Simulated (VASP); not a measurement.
# AlCr2C: accuracy against cost in the SCF threshold and number of MPI ranks, part 3 of 3

A convergence test on AlCr2C: the SCF threshold and number of MPI ranks. The series runs use PBE. The start is a computed cell from the Materials Project.

VASP 6.6.1; PBE, spin-polarised from a ferromagnetic start; plane waves and PAW (Al, Cr_pv, C).

Still holding for the runs below: The k-mesh is coarse for a metal.

So far. Step 7 (SCF threshold: EDIFF = 1E-08): Against the run before the energy stays within 0.01 meV an atom; the pressure moves by +0.01 GPa, after 27 cycles in 41 s.

## Step 9: Number of MPI ranks: 1 ranks

This step: PBE, spin-polarised from a ferromagnetic start; plane waves and PAW (Al, Cr_pv, C) (VASP 6.6.1).

The same run on more MPI ranks shows how well it scales.

Contents of INCAR:

```
SYSTEM = AlCr2C
PREC = Accurate
ENCUT = 520
EDIFF = 1E-06
NELM = 100
ISMEAR = -1
SIGMA = 0.05
LREAL = .FALSE.
ALGO = Normal
GGA = PE
NBANDS = 50
ISPIN = 2
MAGMOM = 0 0 3 3 3 3 0 0
LASPH = .TRUE.
LMAXMIX = 4
LORBIT = 11
LWAVE = .FALSE.
LCHARG = .FALSE.
ISIF = 2
```

Contents of POSCAR:

```
AlCr2C
1.0
    2.8251010646      0.0000000000      0.0000000000
   -1.4125505323      2.4466092902      0.0000000000
    0.0000000000      0.0000000000     12.6013736800
Al Cr C
2 4 2
Direct
    0.6666666700      0.3333333300      0.2500000000
    0.3333333300      0.6666666700      0.7500000000
    0.3333333300      0.6666666700      0.4149411600
    0.6666666700      0.3333333300      0.9149411600
    0.6666666700      0.3333333300      0.5850588400
    0.3333333300      0.6666666700      0.0850588400
    0.0000000000      0.0000000000      0.5000000000
    0.0000000000      0.0000000000      0.0000000000
```

Contents of KPOINTS:

```
Automatic mesh
0
Gamma
8 8 2
0 0 0
```

Potentials, in the order of the species: Al, Cr_pv and C (PBE family, release 64).

On the command line:

```bash
> mpirun -np 1 vasp_std
```

Log:

```text
[banner, memory and clock lines left out]
running    1 mpi-ranks, on    1 nodes
 distrk:  each k-point on    1 cores,    1 groups
 distr:  one band on    1 cores,    1 groups

 POSCAR found type information on POSCAR AlCrC
 POSCAR found :  3 types and       8 ions
 LDA part: xc-table for (Slater+PW92), standard interpolation
 POSCAR, INCAR and KPOINTS ok, starting setup
 FFT: planning ... GRIDC
 FFT: planning ... GRID_SOFT
 FFT: planning ... GRID
 WAVECAR not read
 entering main loop
       N       E                     dE             d eps       ncg     rms          rms(c)
[... 5 cycles as in an earlier step ...]
DAV:   6    -0.682622416737E+02    0.95430E+01   -0.89829E+01  4964   0.740E+01    0.247E+01
DAV:   7    -0.650582820058E+02    0.32040E+01   -0.33527E+01  4570   0.481E+01    0.138E+01
[... 1 cycle as in an earlier step ...]
DAV:   9    -0.651446153483E+02   -0.38270E+00   -0.54893E-01  5078   0.516E+00    0.282E+00
DAV:  10    -0.653359373075E+02   -0.19132E+00   -0.95111E-02  4958   0.201E+00    0.172E+00
DAV:  11    -0.654312164854E+02   -0.95279E-01   -0.33711E-02  4974   0.891E-01    0.126E+00
DAV:  12    -0.654707174823E+02   -0.39501E-01   -0.22460E-02  5282   0.872E-01    0.946E-01
DAV:  13    -0.654906496835E+02   -0.19932E-01   -0.22442E-02  5168   0.882E-01    0.582E-01
DAV:  14    -0.654984527059E+02   -0.78030E-02   -0.10330E-02  5188   0.555E-01    0.261E-01
DAV:  15    -0.654998498371E+02   -0.13971E-02   -0.19799E-03  5126   0.228E-01    0.159E-01
DAV:  16    -0.655002838471E+02   -0.43401E-03   -0.87467E-04  5094   0.168E-01    0.874E-02
DAV:  17    -0.655004146934E+02   -0.13085E-03   -0.23366E-04  4814   0.867E-02    0.432E-02
DAV:  18    -0.655004764898E+02   -0.61796E-04   -0.11657E-04  5028   0.617E-02    0.279E-02
DAV:  19    -0.655005111034E+02   -0.34614E-04   -0.77270E-05  5048   0.480E-02    0.201E-02
DAV:  20    -0.655005283138E+02   -0.17210E-04   -0.37838E-05  4986   0.322E-02    0.148E-02
DAV:  21    -0.655005432278E+02   -0.14914E-04   -0.13042E-04  4888   0.679E-02    0.916E-03
DAV:  22    -0.655005477981E+02   -0.45703E-05   -0.17307E-05  4596   0.210E-02    0.498E-03
DAV:  23    -0.655005484471E+02   -0.64907E-06   -0.46662E-06  4556   0.129E-02
   1 F= -.65500548E+02 E0= -.65471640E+02  d E =-.578166E-01  mag=     0.0010
```

Run time: 2.2 min. Hardware: 1 MPI rank of Intel Xeon 6975P-C (Granite Rapids), shared host; peak memory 0.34 GiB.

Parts of OUTCAR (step 9):

```text
   NELECT =      62.0000    total number of electrons

 E-fermi :  10.1937

 spin component 1
 k-point     1 :       0.0000    0.0000    0.0000
  band No.  band energies     occupation
    ...
     30       9.1271      1.00000
     31       9.9486      0.99261
     32       9.9486      0.99261
     33       9.9802      0.98619
     34       9.9802      0.98619
     35      10.7689      0.00001
     36      10.7689      0.00001
     37      10.8168      0.00000
     38      10.8168      0.00000
     39      12.9396      0.00000
    ...

 k-point     2 :       0.1250    0.0000    0.0000
  band No.  band energies     occupation
    ...
     30       9.3280      1.00000
     31       9.5688      1.00000
     32       9.9012      0.99713
     33       9.9201      0.99581
     34       9.9354      0.99432
     35      10.8541      0.00000
     36      10.8824      0.00000
     37      10.9071      0.00000
     38      11.0679      0.00000
     39      13.0518      0.00000
    ...

  Total        1.8241124      1.8241124      2.4318844      0.0000000     -0.0000000      0.0000000
  in kB       33.5541064     33.5541064     44.7339253      0.0000000     -0.0000000      0.0000000
  external PRESSURE =      37.2807127 kB  Pullay stress =       0.0000000 kB

 POSITION                                       TOTAL-FORCE (eV/Angst)
 -----------------------------------------------------------------------------------
      1.41255      0.81554      3.15034        -0.000000     -0.000000      0.000000
     -0.00000      1.63107      9.45103        -0.000000     -0.000000      0.000000
     -0.00000      1.63107      5.22883         0.000000     -0.000000     -0.055965
      1.41255      0.81554     11.52952        -0.000000      0.000000     -0.055965
      1.41255      0.81554      7.37255        -0.000000      0.000000      0.055965
     -0.00000      1.63107      1.07186         0.000000     -0.000000      0.055965
      0.00000      0.00000      6.30069        -0.000000     -0.000000      0.000000
      0.00000      0.00000      0.00000        -0.000000     -0.000000      0.000000
 -----------------------------------------------------------------------------------
    total drift:                               -0.000008      0.000005     -0.000000

  FREE ENERGIE OF THE ION-ELECTRON SYSTEM (eV)
  ---------------------------------------------------
  free  energy   TOTEN  =       -65.5005484471 eV

  energy  without entropy=      -65.4427318242  energy(sigma->0) =      -65.47164014

[... 10 parts as in an earlier step ...]

[... 13 further parts left out ...]
```

Numbers from this step:

- SCF cycles: 23
- pressure: 3.728 GPa

The series starts at -8.1840 eV an atom and 3.73 GPa, after 23 cycles in 2.2 min.

## Step 10: Number of MPI ranks: 2 ranks

INCAR: that of step 9 with these lines changed.

```diff
@@ -18,2 +18,3 @@
 LCHARG = .FALSE.
+KPAR = 2
 ISIF = 2
```

POSCAR is that of step 9.

KPOINTS is that of step 9.

On the command line:

```bash
> mpirun -np 2 vasp_std
```

Log:

```text
[banner, memory and clock lines left out]
running    2 mpi-ranks, on    1 nodes
[...]
LDA part: xc-table for (Slater+PW92), standard interpolation
 POSCAR, INCAR and KPOINTS ok, starting setup
[...]
entering main loop
       N       E                     dE             d eps       ncg     rms          rms(c)
[... 5 cycles as in an earlier step ...]
DAV:   6    -0.682622416739E+02    0.95430E+01   -0.89829E+01  4964   0.740E+01    0.247E+01
DAV:   7    -0.650582820057E+02    0.32040E+01   -0.33527E+01  4570   0.481E+01    0.138E+01
DAV:   8    -0.647619108330E+02    0.29637E+00   -0.30323E+00  4564   0.110E+01    0.587E+00
DAV:   9    -0.651446153471E+02   -0.38270E+00   -0.54893E-01  5078   0.516E+00    0.282E+00
[...]
DAV:  21    -0.655005432283E+02   -0.14914E-04   -0.13042E-04  4888   0.679E-02    0.916E-03
DAV:  22    -0.655005477992E+02   -0.45709E-05   -0.17307E-05  4596   0.210E-02    0.498E-03
DAV:  23    -0.655005484472E+02   -0.64801E-06   -0.46662E-06  4556   0.129E-02
   1 F= -.65500548E+02 E0= -.65471640E+02  d E =-.578166E-01  mag=     0.0010
```

Elapsed: 75 s, on 2 MPI ranks; peak memory 0.66 GiB.

From OUTCAR (step 10):

```text
  Total        1.8241124      1.8241124      2.4318844      0.0000000      0.0000000      0.0000000
  in kB       33.5541069     33.5541069     44.7339249      0.0000000      0.0000000      0.0000000
  external PRESSURE =      37.2807129 kB  Pullay stress =       0.0000000 kB

 POSITION                                       TOTAL-FORCE (eV/Angst)
 -----------------------------------------------------------------------------------
      1.41255      0.81554      3.15034        -0.000000      0.000000     -0.000000
     -0.00000      1.63107      9.45103        -0.000000      0.000000     -0.000000
     -0.00000      1.63107      5.22883        -0.000000      0.000000     -0.055964
      1.41255      0.81554     11.52952         0.000000     -0.000000     -0.055964
      1.41255      0.81554      7.37255         0.000000     -0.000000      0.055964
     -0.00000      1.63107      1.07186         0.000000      0.000000      0.055964
      0.00000      0.00000      6.30069        -0.000000      0.000000     -0.000000
      0.00000      0.00000      0.00000         0.000000      0.000000     -0.000000
 -----------------------------------------------------------------------------------
    total drift:                               -0.000008      0.000005     -0.000000

  FREE ENERGIE OF THE ION-ELECTRON SYSTEM (eV)
  ---------------------------------------------------
  free  energy   TOTEN  =       -65.5005484472 eV

  energy  without entropy=      -65.4427318243  energy(sigma->0) =      -65.47164014

[... 3 parts as in an earlier step ...]

[... 1 further part left out ...]
[key lines of the parts left out:]
E-fermi :  10.1937
```

Against the first of the series the energy stays within 0.01 meV an atom and the pressure within 0.01 GPa, after 23 cycles in 75 s.

## Step 11: Number of MPI ranks: 4 ranks

INCAR: that of step 10 with these lines changed.

```diff
@@ -18,3 +18,3 @@
 LCHARG = .FALSE.
-KPAR = 2
+KPAR = 4
 ISIF = 2
```

POSCAR is that of step 10.

KPOINTS is that of step 10.

On the command line:

```bash
> mpirun -np 4 vasp_std
```

Log:

```text
[banner, memory and clock lines left out]
running    4 mpi-ranks, on    1 nodes
[...]
LDA part: xc-table for (Slater+PW92), standard interpolation
 POSCAR, INCAR and KPOINTS ok, starting setup
[...]
entering main loop
       N       E                     dE             d eps       ncg     rms          rms(c)
[... 5 cycles as in an earlier step ...]
DAV:   6    -0.682622416728E+02    0.95430E+01   -0.89829E+01  4964   0.740E+01    0.247E+01
DAV:   7    -0.650582820046E+02    0.32040E+01   -0.33527E+01  4570   0.481E+01    0.138E+01
DAV:   8    -0.647619108327E+02    0.29637E+00   -0.30323E+00  4564   0.110E+01    0.587E+00
[... 1 cycle as in an earlier step ...]
DAV:  10    -0.653359373080E+02   -0.19132E+00   -0.95111E-02  4958   0.201E+00    0.172E+00
DAV:  11    -0.654312164851E+02   -0.95279E-01   -0.33711E-02  4974   0.891E-01    0.126E+00
DAV:  12    -0.654707174836E+02   -0.39501E-01   -0.22460E-02  5282   0.872E-01    0.946E-01
DAV:  13    -0.654906496833E+02   -0.19932E-01   -0.22442E-02  5168   0.882E-01    0.582E-01
[...]
DAV:  18    -0.655004764909E+02   -0.61797E-04   -0.11657E-04  5028   0.617E-02    0.279E-02
DAV:  19    -0.655005111042E+02   -0.34613E-04   -0.77270E-05  5048   0.480E-02    0.201E-02
DAV:  20    -0.655005283147E+02   -0.17210E-04   -0.37838E-05  4986   0.322E-02    0.148E-02
[... 1 cycle as in an earlier step ...]
DAV:  22    -0.655005477979E+02   -0.45696E-05   -0.17307E-05  4596   0.210E-02    0.498E-03
DAV:  23    -0.655005484464E+02   -0.64851E-06   -0.46662E-06  4556   0.129E-02
   1 F= -.65500548E+02 E0= -.65471640E+02  d E =-.578166E-01  mag=     0.0010
```

Run time: 44 s. Hardware: 4 MPI ranks; peak memory 1.3 GiB; 2.8 min of CPU time.

From OUTCAR (step 11):

```text
  Total        1.8241124      1.8241124      2.4318844     -0.0000000     -0.0000000      0.0000000
  in kB       33.5541071     33.5541071     44.7339246     -0.0000000     -0.0000000      0.0000000
  external PRESSURE =      37.2807129 kB  Pullay stress =       0.0000000 kB

 POSITION                                       TOTAL-FORCE (eV/Angst)
 -----------------------------------------------------------------------------------
      1.41255      0.81554      3.15034         0.000000     -0.000000     -0.000000
     -0.00000      1.63107      9.45103         0.000000     -0.000000     -0.000000
     -0.00000      1.63107      5.22883        -0.000000     -0.000000     -0.055965
      1.41255      0.81554     11.52952         0.000000      0.000000     -0.055965
      1.41255      0.81554      7.37255         0.000000     -0.000000      0.055965
     -0.00000      1.63107      1.07186        -0.000000      0.000000      0.055965
      0.00000      0.00000      6.30069         0.000000     -0.000000     -0.000000
      0.00000      0.00000      0.00000         0.000000     -0.000000     -0.000000
 -----------------------------------------------------------------------------------
    total drift:                               -0.000008      0.000005     -0.000000

  FREE ENERGIE OF THE ION-ELECTRON SYSTEM (eV)
  ---------------------------------------------------
  free  energy   TOTEN  =       -65.5005484464 eV

  energy  without entropy=      -65.4427318234  energy(sigma->0) =      -65.47164013

[... 3 parts as in an earlier step ...]

[... 1 further part left out ...]
[key lines of the parts left out:]
E-fermi :  10.1937
```

Against the first of the series the energy stays within 0.01 meV an atom and the pressure within 0.01 GPa, after 23 cycles in 44 s.

## Step 12: Number of MPI ranks: 8 ranks

INCAR: that of step 11 with these lines changed.

```diff
@@ -18,3 +18,3 @@
 LCHARG = .FALSE.
-KPAR = 4
+KPAR = 8
 ISIF = 2
```

POSCAR is that of step 11.

KPOINTS is that of step 11.

On the command line:

```bash
> mpirun -np 8 vasp_std
```

Log:

```text
[... set-up lines as in an earlier step ...]
 entering main loop
       N       E                     dE             d eps       ncg     rms          rms(c)
[... 23 cycles as in an earlier step ...]
   1 F= -.65500548E+02 E0= -.65471640E+02  d E =-.578166E-01  mag=     0.0010
```

Elapsed: 36 s, on 8 MPI ranks; peak memory 2.8 GiB; 4.1 min of CPU time.

From OUTCAR (step 12):

```text
[... 7 parts as in an earlier step ...]

[... 1 further part left out ...]
[key lines of the parts left out:]
E-fermi :  10.1937
```

Against the first of the series the energy stays within 0.01 meV an atom and the pressure within 0.01 GPa, after 23 cycles in 36 s.

## Step 13: The number of MPI ranks series as a table

This step: convergence of PBE results with the layout; plane waves and PAW (VASP 6.6.1).

This step runs nothing: it gathers the runs above.

Differences are taken from the run with 1 ranks. Results of the series, by row:

| setting | status | energy less the reference (meV/atom) | pressure (GPa) | largest force difference (meV/Å) | moment (μB) | SCF cycles | wall time (s) |
| --- | --- | --- | --- | --- | --- | --- | --- |
| 1 ranks | converged | 0 | 3.728 | 0 | 0.001 | 23 | 134 |
| 2 ranks | converged | 0 | 3.728 | 0.001 | 0.001 | 23 | 75 |
| 4 ranks | converged | 1.25e-6 | 3.728 | 0 | 0.001 | 23 | 44 |
| 8 ranks | converged | 1.25e-6 | 3.728 | 0 | 0.001 | 23 | 36 |

## Step 14: Outcome

* SCF threshold from which the energy stays within 10 meV/atom of the reference: EDIFF = 0.01
* SCF threshold from which the energy stays within 1 meV/atom of the reference: EDIFF = 0.01
* SCF threshold from which the pressure stays within 0.2 GPa of the reference: EDIFF = 1E-04
* spread of the pressure over the SCF threshold: 1.51 GPa
* spread of the energy over the SCF threshold: 0.113 meV/atom
* wall time from fewest to most ranks: 2.2 min to 36 s

What this shows: From EDIFF = 0.01 on, the energy stays within 1 meV an atom of the reference, at 51 % of its time. The pressure holds within 0.2 GPa from EDIFF = 1E-04 on. The loosest stop saves 13 of 27 cycles and costs +0.1 meV an atom, -1.43 GPa, 2.5 meV/Å in forces. On 8 ranks the run uses the cores at 47 % of the efficiency of 1. Going from 1 ranks to 8 ranks shortens the run by a factor of 3.7; on a shared host such times are rough.

[Lines on the potential files, build, host, timing and source positions are cut from VASP's logs without a mark.]

[Logs are printed without paths, hosts, clocks, repeated set-up lines and the standing remarks that a program may print on its own settings, such as how far it seeks lower states.]

[Hosts, paths, dates, database ids (printed as entryN), source tags and the programs' standing remarks are cut or masked in the printed files.]

[A measured line is paired with the nearest computed mode of its activity, which favours agreement.]

[In band tables of VASP the shares of atoms and orbitals are scaled to a sum of 1 inside the atoms' spheres.]
